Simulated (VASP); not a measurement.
TiCd, 4 atoms in the cell. It takes space group P4/nmm (No. 129, tetragonal). Conventional cell: a = 2.911 Å, b = 2.911 Å, c = 9.067 Å, α = 90.00°, β = 90.00°, γ = 90.00°. Ti (site symmetry 4mm) has 8 Ti at 2.84 to 2.91 Å and 4 Cd at 3.11 Å as nearest neighbours. Cd (site symmetry 4mm) has 8 Cd at 2.91 to 3.20 Å and 4 Ti at 3.11 Å as nearest neighbours. The cell comes from a database or a generator and needn't be the stable form of this composition.

```yaml
Program: VASP 6.6.1
Task: single point
Functional: PBE
Potentials_or_basis: VASP PAW PBE potentials, release 64 (Ti_sv, Cd)
Cutoff: 520 eV
k_mesh: 16 × 16 × 6
Occupations: gaussian, width 0.1 eV
Spin: no spin polarisation
Dipole_correction: no
Further_INCAR_settings: ALGO = Fast; EDIFF = 1e-06; NBANDS = 32
```

Potentials or basis: VASP PAW PBE potentials, release 64 (Ti_sv, Cd).

Command:

```sh
$ cat potpaw_PBE.64/Ti_sv/POTCAR potpaw_PBE.64/Cd/POTCAR > POTCAR
$ mpirun -np 1 vasp_std > vasp.out
```

Hardware: 1 thread of Intel(R) Xeon(R) 6975P-C (Granite Rapids), with other jobs on the host.

Q: How long does it take, and how much memory?

A: Run time: 11 min on 1 thread of Intel(R) Xeon(R) 6975P-C (Granite Rapids), with other jobs on the host, peak memory 0.48 GiB. Counts: scf iterations 42, k points 180.
